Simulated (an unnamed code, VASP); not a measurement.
# Cross-check of ZnS (P3m1) between VASP and the unnamed code

Aim: how closely do two programs agree when they are given the same cell, functional and k mesh? The structure shown is the end of the unnamed-code relaxation below.

Main program and level: unnamed code; plane waves, with VASP 6.6.1 beside it; PBEsol.

### 1. Set-up

The cell holds 48 atoms: 24 Zn and 24 S. Cell: a = 3.787 Å, b = 3.787 Å, c = 74.240 Å, α = 90.0°, β = 90.0°, γ = 120.0°.

### 2. The unnamed code: relaxation, PBEsol

The unnamed code runs on its PAW soft_1 files.

This run makes the geometry at which the two programs are then compared.

Contents of input.yaml:

```yaml
crystal:
  lattice:
    - [3.8087789, 0.0, 0.0]
    - [-1.9043894, 3.2984993, 0.0]
    - [0.0, 0.0, 74.6602752]
  atoms:
    - { symbol: Zn, position: [0.0, 0.0, 0.58330472] }
    - { symbol: Zn, position: [0.66666667, 0.33333333, 0.54167082] }
    - { symbol: Zn, position: [0.0, 0.0, 0.33332503] }
    - { symbol: Zn, position: [0.66666667, 0.33333333, 0.29167779] }
    - { symbol: Zn, position: [0.33333333, 0.66666667, 0.25000084] }
    - { symbol: Zn, position: [0.66666667, 0.33333333, 0.83332841] }
    - { symbol: Zn, position: [0.0, 0.0, 0.08333069] }
    - { symbol: Zn, position: [0.0, 0.0, 0.66670036] }
    - { symbol: Zn, position: [0.0, 0.0, 0.20832442] }
    - { symbol: Zn, position: [0.33333333, 0.66666667, 0.37499831] }
    - { symbol: Zn, position: [0.66666667, 0.33333333, 0.04170949] }
    - { symbol: Zn, position: [0.0, 0.0, 0.4583211] }
    - { symbol: Zn, position: [0.33333333, 0.66666667, 0.75000113] }
    - { symbol: Zn, position: [0.66666667, 0.33333333, 0.16667741] }
    - { symbol: Zn, position: [0.66666667, 0.33333333, 0.41667388] }
    - { symbol: Zn, position: [0.33333333, 0.66666667, 0.49999388] }
    - { symbol: Zn, position: [0.33333333, 0.66666667, 0.62498844] }
    - { symbol: Zn, position: [0.66666667, 0.33333333, 0.95831052] }
    - { symbol: Zn, position: [0.0, 0.0, 0.91667764] }
    - { symbol: Zn, position: [0.66666667, 0.33333333, 0.70832471] }
    - { symbol: Zn, position: [0.33333333, 0.66666667, 0.12500329] }
    - { symbol: Zn, position: [0.0, 0.0, 0.79167912] }
    - { symbol: Zn, position: [0.33333333, 0.66666667, 0.99999621] }
    - { symbol: Zn, position: [0.33333333, 0.66666667, 0.87500352] }
    - { symbol: S, position: [0.0, 0.0, 0.8229232] }
    - { symbol: S, position: [0.66666667, 0.33333333, 0.19792047] }
    - { symbol: S, position: [0.66666667, 0.33333333, 0.98953755] }
    - { symbol: S, position: [0.33333333, 0.66666667, 0.4062522] }
    - { symbol: S, position: [0.33333333, 0.66666667, 0.28125511] }
    - { symbol: S, position: [0.33333333, 0.66666667, 0.53125016] }
    - { symbol: S, position: [0.0, 0.0, 0.69792569] }
    - { symbol: S, position: [0.66666667, 0.33333333, 0.44791685] }
    - { symbol: S, position: [0.66666667, 0.33333333, 0.86457816] }
    - { symbol: S, position: [0.33333333, 0.66666667, 0.03128809] }
    - { symbol: S, position: [0.33333333, 0.66666667, 0.9062578] }
    - { symbol: S, position: [0.0, 0.0, 0.61453094] }
    - { symbol: S, position: [0.33333333, 0.66666667, 0.7812567] }
    - { symbol: S, position: [0.66666667, 0.33333333, 0.73957451] }
    - { symbol: S, position: [0.33333333, 0.66666667, 0.15625697] }
    - { symbol: S, position: [0.0, 0.0, 0.48957078] }
    - { symbol: S, position: [0.33333333, 0.66666667, 0.65628032] }
    - { symbol: S, position: [0.66666667, 0.33333333, 0.57291062] }
    - { symbol: S, position: [0.0, 0.0, 0.36457254] }
    - { symbol: S, position: [0.66666667, 0.33333333, 0.07293236] }
    - { symbol: S, position: [0.0, 0.0, 0.1145788] }
    - { symbol: S, position: [0.0, 0.0, 0.94791763] }
    - { symbol: S, position: [0.0, 0.0, 0.23957496] }
    - { symbol: S, position: [0.66666667, 0.33333333, 0.32291985] }
basis:
  ecutwfc: 420
  xc_grid: 2
hamiltonian:
  xc: pbesol
  pseudopotentials: { kind: paw, paw: { folder: soft_1 }, xc_functional: pbe }
kpoints:
  mp_grid: { grid: [8, 8, 1] }
scf:
  occupations: { method: fermi_dirac, width: 0.01 }
  max_iter: 150
output:
  forces: true
  stress: true
relax:
  f_tol: 0.01
  max_steps: 60
  cell: {}
checkpoint:
  write: "../pbesol.run"
  compress: false
  write_wavefunctions: false
  write_every: 100000
```

Started as:

```
$ dft run input.yaml --threads 4 --pin off --max-ram 7536MiB --backend cpu --events-out ev --progress --plain --runs-dir out
```

Numbers of over 12 decimals in the logs are rounded to 6 here.

The program printed:

```text
Engine: dft, aarch64-unknown-linux-gnu
Pseudopotentials: kind: paw
Pseudopotential: Zn, paw, valence charge 12, recommended cutoff 420 eV (normal), soft_1/Zn.paw
Pseudopotential: S, paw, valence charge 6, recommended cutoff 420 eV (normal), soft_1/S.paw
Functional definition: PBEsol
  exchange = pbesol_x
  correlation = pbesol_c
Crystal: 48 atoms, lattice volume = 937.976 Å³
Basis set: ecut = 420 eV, 18345 PW (Γ), exchange–correlation on 54×54×1000 points (8 copies of the dense FFT grid, shifted against one another)
Bands: 264, of which v1, the nominal top of the filled ones, is band 216 counted from 1 (215 counted from 0)
Symmetry: 6 space group operations
Space group: P3m1 (ITA 156), of the structure as read, at distance tolerance 9.8e-5 Å
k-points: 10 of 64 (time reversal used)
Non-local potential: Zn, projectors of the file, l = 0: 2, l = 1: 2, l = 2: 3, l = 3: 1
Non-local potential: S, projectors of the file, l = 0: 2, l = 1: 2, l = 2: 1
PAW form: soft (Blöchl's): semilocal exchange-correlation on the pseudo side does not see the compensation charge
PAW frozen core: Zn, regenerated for the run's functional, and the local potential with it (the file was generated under x = pbe(κ = 0.804, μ = 0.219515), c = pbe(β = 0.066725))
PAW frozen core: S, regenerated for the run's functional, and the local potential with it (the file was generated under x = pbe(κ = 0.804, μ = 0.219515), c = pbe(β = 0.066725))
PAW one-centre angular grid: Zn, 590 points (default); XC on 64 Gauss nodes
PAW one-centre angular grid: S, 110 points (default); XC on 64 Gauss nodes
Initial density: superposition of atomic densities (chi_scale 0.1, normalization cell, long waves kept (reshape's long-wave potential 0.00 eV rms))
Initial wavefunctions: pseudopotential atomic-orbital guess
Functional: x = pbesol(κ = 0.804, μ = 0.123457), c = pbesol(β = 0.046)
SCF iter   1: F=—  HF=-100020.551515 eV  |F-HF|=—  |Δ(HF+E_count)|=         —  Δρ=3.84e-2  dr2=7.85e0  ethr=3.10e-3  ⟨swp⟩=7.1  Hψ=12450  notcnv=0  defer=155
preconditioner: auto → Resta (q_TF=auto, 2.398 Å⁻¹)  ε∞=6.3  [insulator: Δε(μ)=2.215 eV  Ē_g=10.943 eV  σ=0.010 eV  W_gap=1.00  n_scr=266 (ndim 8)  ℏωp=25.2 eV  f_vac=0.001  D(μ)=0.00/eV (n_scr^D=0)  ε∞_Penn≈6.3]
SCF iter   2: F=—  HF=-100018.930153 eV  |F-HF|=—  |Δ(HF+E_count)|=    1.62e0  Δρ=1.58e-2  dr2=1.86e0  ethr=1.82e-3  ⟨swp⟩=2.0  Hψ=4897  notcnv=0  defer=407
SCF iter   3: F=—  HF=-100018.589199 eV  |F-HF|=—  |Δ(HF+E_count)|=   3.41e-1  Δρ=9.34e-3  dr2=5.78e-1  ethr=4.30e-4  ⟨swp⟩=2.1  Hψ=4228  notcnv=0  defer=407
SCF iter   4: F=—  HF=-100018.489585 eV  |F-HF|=—  |Δ(HF+E_count)|=   9.96e-2  Δρ=2.94e-3  dr2=5.46e-2  ethr=1.34e-4  ⟨swp⟩=2.0  Hψ=5033  notcnv=0  defer=407
SCF iter   5: F=—  HF=-100018.502889 eV  |F-HF|=—  |Δ(HF+E_count)|=   1.33e-2  Δρ=5.98e-4  dr2=2.95e-3  ethr=1.26e-5  ⟨swp⟩=2.4  Hψ=4248  notcnv=0  defer=407
SCF iter   6: F=—  HF=-100018.504878 eV  |F-HF|=—  |Δ(HF+E_count)|=   1.99e-3  Δρ=1.76e-4  dr2=3.89e-4  ethr=6.84e-7  ⟨swp⟩=2.0  Hψ=4419  notcnv=0  defer=407
SCF iter   7: F=—  HF=-100018.505286 eV  |F-HF|=—  |Δ(HF+E_count)|=   4.07e-4  Δρ=1.50e-4  dr2=1.02e-4  ethr=9.02e-8  ⟨swp⟩=2.0  Hψ=4273  notcnv=0  defer=407
SCF iter   8: F=—  HF=-100018.505229 eV  |F-HF|=—  |Δ(HF+E_count)|=   5.63e-5  Δρ=4.31e-5  dr2=8.73e-6  ethr=2.37e-8  ⟨swp⟩=2.0  Hψ=4150  notcnv=0  defer=407
SCF iter   9: F=—  HF=-100018.505028 eV  |F-HF|=—  |Δ(HF+E_count)|=   2.01e-4  Δρ=1.08e-5  dr2=1.40e-6  ethr=2.02e-9  ⟨swp⟩=2.0  Hψ=4295  notcnv=0  defer=407
SCF iter  10: F=—  HF=-100018.505028 eV  |F-HF|=—  |Δ(HF+E_count)|=   3.87e-7  Δρ=3.59e-6  dr2=6.77e-7  ethr=3.24e-10  ⟨swp⟩=2.0  Hψ=3973  notcnv=0  defer=407
SCF iter  11: F=—  HF=-100018.505028 eV  |F-HF|=—  |Δ(HF+E_count)|=   7.97e-9  Δρ=2.45e-6  dr2=4.94e-7  ethr=1.57e-10  ⟨swp⟩=2.0  Hψ=3429  notcnv=0  defer=407
SCF iter  12: F=—  HF=-100018.505028 eV  |F-HF|=—  |Δ(HF+E_count)|=   1.88e-8  Δρ=2.00e-6  dr2=3.98e-7  ethr=1.14e-10  ⟨swp⟩=2.0  Hψ=3378  notcnv=0  defer=407
SCF iter  13: F=—  HF=-100018.505028 eV  |F-HF|=—  |Δ(HF+E_count)|=   4.69e-8  Δρ=7.68e-7  dr2=2.09e-7  ethr=9.22e-11  ⟨swp⟩=1.5  Hψ=2271  notcnv=0  defer=407
SCF iter  14: F=-100018.505028 eV  HF=-100018.505028 eV  |F-HF|=3.81e-8  |Δ(HF+E_count)|=   2.02e-8  Δρ=9.04e-7  dr2=4.19e-8  ethr=2.31e-11  ⟨swp⟩=3.0  Hψ=8878  notcnv=0
SCF 1 converged in 14 iterations: F = -100018.505028 eV  dr2 = 4.19e-8
  greatest PAW one-centre occupation: 0.983 electrons in one spin orbital (limit 2), on the Zn atom at site 7 (counted from 0), in its partial waves of l = 2
relax step   1: F+E_penalty+E_count = -100018.50502808 eV  Δ(F+E_penalty+E_count) = +0.000e0 eV  max|allowed force component| = 6.809e-3 eV/Å  Δτ_max = 0.0000 Å  P = -1.281 GPa  Ω = 937.976 Å³  (14 SCF iters, dr2 threshold 1.00e-7 eV, accepted)
Crystal: 48 atoms, lattice volume = 928.195 Å³
[...]
basis re-selected at this cell: Δ(F+E_penalty+E_count) = +6.919e-3 eV, ΔP = -0.000 GPa vs the last step (what re-selecting the basis moved, of the pressure what is left beyond the Pulay correction that the steps carried, after the strain that the cell walked since its last selection, with what the two solves' SCF thresholds leave and, on support functions, any second-order correction that the steps lacked; it is no m [...]
SCF converged after 8 iterations
Free energy (F): -100018.568814 eV
Harris-Foulkes:  -100018.568814 eV  (|F-HF|=1.46e-11)
Internal energy: -100018.568814 eV  (E = F + TS)
E sigma→0 (E₀):  -100018.568814 eV
Fermi energy:    7.070132 eV
--- Per-component energies (eV) ---
  E_band       = 166.606385
  E_kinetic    = 6093.009785
  E_local      = -54030.420070  (includes V_loc(G=0)·N_el)
  E_nonlocal   = 20535.072204
  E_hartree    = 20546.032641
  E_xc         = -3985.290110
  E_vxc        = -3223.585883  (∫ρ·V_xc dr)
  E_paw        = -58852.684804  (= ΣΔE_a)
  E_vpaw       = -10299.528496  (= ΣTr[D̂ρ^β])
  E_aug_tail   = -0.006243  (compensation charges beyond the density's cutoff)
  E_ewald      = -30344.905541
  E_core_change = 20.623325  (= ΣΔE_core)
  E_smearing   = -0.000000  (= −TS)
  E_closure    = -0.000000  (closes the sum)
  Σ components = -100018.568814   (vs F -100018.568814, Δ=0.00e0)
--- Forces (eV/Å), atoms counted from 1 ---
  atom   1  Zn     0.00000000    -0.00000000    -0.00002882
  atom   2  Zn    -0.00000000    -0.00000000     0.00017784
  atom   3  Zn     0.00000000    -0.00000000     0.00029090
  atom   4  Zn     0.00000000    -0.00000000     0.00020662
  atom   5  Zn    -0.00000000    -0.00000000     0.00044658
  atom   6  Zn     0.00000000     0.00000000     0.00040676
  atom   7  Zn    -0.00000000    -0.00000000     0.00042381
  atom   8  Zn     0.00000000     0.00000000     0.00059914
  atom   9  Zn     0.00000000    -0.00000000     0.00041863
  atom  10  Zn     0.00000000    -0.00000000     0.00038512
  atom  11  Zn    -0.00000000    -0.00000000     0.00059403
  atom  12  Zn     0.00000000    -0.00000000     0.00035562
  atom  13  Zn     0.00000000     0.00000000     0.00051539
  atom  14  Zn    -0.00000000    -0.00000000     0.00030634
  atom  15  Zn    -0.00000000    -0.00000000     0.00021409
  atom  16  Zn    -0.00000000    -0.00000000     0.00048027
  atom  17  Zn    -0.00000000    -0.00000000     0.00008059
  atom  18  Zn     0.00000000     0.00000000     0.00004814
  atom  19  Zn     0.00000000     0.00000000     0.00022439
  atom  20  Zn     0.00000000     0.00000000     0.00041923
  atom  21  Zn     0.00000000    -0.00000000     0.00052017
  atom  22  Zn     0.00000000     0.00000000     0.00030496
  atom  23  Zn     0.00000000     0.00000000     0.00013794
  atom  24  Zn     0.00000000     0.00000000     0.00048106
[...]
atom  41  S     -0.00000000    -0.00000000    -0.00042326
  atom  42  S      0.00000000     0.00000000    -0.00014212
  atom  43  S      0.00000000     0.00000000    -0.00036045
  atom  44  S      0.00000000     0.00000000    -0.00055713
  atom  45  S      0.00000000     0.00000000    -0.00043489
  atom  46  S     -0.00000000    -0.00000000    -0.00012258
  atom  47  S      0.00000000     0.00000000    -0.00041254
  atom  48  S      0.00000000     0.00000000    -0.00027758
  max |Σ_I F_I| component: 1.70e-7 eV/Å
--- Stress (GPa, compression-positive) ---
        0.015165       0.000000      -0.000000
        0.000000       0.015165       0.000000
       -0.000000       0.000000       0.013670
  P = ⅓ Tr σ = 0.0147 GPa (0.147 kbar)
--- Relaxed structure (3 steps of the walk, 3 accepted, 1 SCFs on fresh bases) ---
  F+E_penalty+E_count = -100018.56881354 eV   max|allowed force component| = 6.357e-4 eV/Å   (the final SCF, on the basis selected at the relaxed cell)
  cell:  # Å, volume = 922.1199 Å³
    - [3.787114, -2.8703314118680913e-8, 0]
    - [-1.893557, 3.279737, 0]
    - [0, 0, 74.240335]
  atoms:
    - { symbol: Zn, position: [0, 0, 0.583275] }
    - { symbol: Zn, position: [0.666667, 0.333333, 0.541620] }
    - { symbol: Zn, position: [0, 0, 0.333331] }
    - { symbol: Zn, position: [0.666667, 0.333333, 0.291673] }
    - { symbol: Zn, position: [0.333333, 0.666667, 0.250014] }
    - { symbol: Zn, position: [0.666667, 0.333333, 0.833330] }
    - { symbol: Zn, position: [0, 0, 0.083383] }
    - { symbol: Zn, position: [0, 0, 0.666716] }
    - { symbol: Zn, position: [0, 0, 0.208356] }
    - { symbol: Zn, position: [0.333333, 0.666667, 0.374989] }
    - { symbol: Zn, position: [0.666667, 0.333333, 0.041739] }
    - { symbol: Zn, position: [0, 0, 0.458305] }
    - { symbol: Zn, position: [0.333333, 0.666667, 0.750016] }
    - { symbol: Zn, position: [0.666667, 0.333333, 0.166699] }
    - { symbol: Zn, position: [0.666667, 0.333333, 0.416647] }
    - { symbol: Zn, position: [0.333333, 0.666667, 0.499962] }
    - { symbol: Zn, position: [0.333333, 0.666667, 0.624989] }
    - { symbol: Zn, position: [0.666667, 0.333333, 0.958298] }
    - { symbol: Zn, position: [0, 0, 0.916644] }
    - { symbol: Zn, position: [0.666667, 0.333333, 0.708360] }
    - { symbol: Zn, position: [0.333333, 0.666667, 0.125041] }
    - { symbol: Zn, position: [0, 0, 0.791673] }
    - { symbol: Zn, position: [0.333333, 0.666667, 1.000012] }
    - { symbol: Zn, position: [0.333333, 0.666667, 0.874987] }
    - { symbol: S, position: [0, 0, 0.822915] }
    - { symbol: S, position: [0.666667, 0.333333, 0.197941] }
    - { symbol: S, position: [0.666667, 0.333333, 0.989536] }
    - { symbol: S, position: [0.333333, 0.666667, 0.406231] }
    - { symbol: S, position: [0.333333, 0.666667, 0.281257] }
    - { symbol: S, position: [0.333333, 0.666667, 0.531205] }
    - { symbol: S, position: [0, 0, 0.697946] }
    - { symbol: S, position: [0.666667, 0.333333, 0.447889] }
    - { symbol: S, position: [0.666667, 0.333333, 0.864572] }
    - { symbol: S, position: [0.333333, 0.666667, 0.031310] }
    - { symbol: S, position: [0.333333, 0.666667, 0.906228] }
    - { symbol: S, position: [0, 0, 0.614513] }
    - { symbol: S, position: [0.333333, 0.666667, 0.781258] }
    - { symbol: S, position: [0.666667, 0.333333, 0.739602] }
    - { symbol: S, position: [0.333333, 0.666667, 0.156283] }
    - { symbol: S, position: [0, 0, 0.489547] }
    - { symbol: S, position: [0.333333, 0.666667, 0.656287] }
    - { symbol: S, position: [0.666667, 0.333333, 0.572862] }
    - { symbol: S, position: [0, 0, 0.364573] }
    - { symbol: S, position: [0.666667, 0.333333, 0.072969] }
    - { symbol: S, position: [0, 0, 0.114625] }
    - { symbol: S, position: [0, 0, 0.947885] }
    - { symbol: S, position: [0, 0, 0.239599] }
    - { symbol: S, position: [0.666667, 0.333333, 0.322915] }
```

The job ended after 8.9 min (4 threads of Arm Neoverse V1, shared host; peak memory 5 GiB).

Reading the cycles: dr2 is the Hartree energy of the density residual (eV), the measure of convergence; HF is the Harris–Foulkes estimate of the energy, which meets the free energy F at convergence.

(Part 1 of 2 ends here.)

[Lines on the potential files, build, host, timing and source positions are cut from VASP's logs without a mark.]

[Logs are printed without paths, hosts, clocks, repeated set-up lines and the standing remarks that a program may print on its own settings, such as how far it seeks lower states.]

[Hosts, paths, dates, database ids (printed as entryN), source tags and the programs' standing remarks are cut or masked in the printed files.]

[VASP runs that did not converge can be left out without a line of their own.]
